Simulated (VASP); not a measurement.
All values below come from revPBE GGA, VASP's PBE PAW potentials (set 64) (plane waves; VASP). For the first row: Numerical set-up: 520 eV cut-off, 7×7×7 Γ-centred mesh, Gaussian smearing of 0.050 eV, potentials K_sv Cl.

```json
[
 {"system": "KCl (rock salt)", "energy (eV/atom)": "-3.2528"},
 {"system": "K atom", "energy (eV/atom)": "-0.1831"},
 {"system": "Cl atom", "energy (eV/atom)": "-0.3950"}
]
```

Atoms are spin-polarised in a large box without symmetry, with the spin fixed by Hund's rule, and may not be in the lowest state of each functional; no zero-point energy is added.

**Question.** What is the cohesive energy per atom of KCl?

**Answer.** The references average (1×(-0.1831) + 1×(-0.3950))/2 = -0.2891 eV, so the cohesive energy is -0.2891 − (-3.2528) = 2.964 eV/atom. Measured: 3.370 eV/atom at 0 K (as given by Klaus Doll et al., Physical review. B, Condensed matter (1997), arXiv:cond-mat/9707218; zero-point energy (Debye estimate) added; relative to neutral atoms).
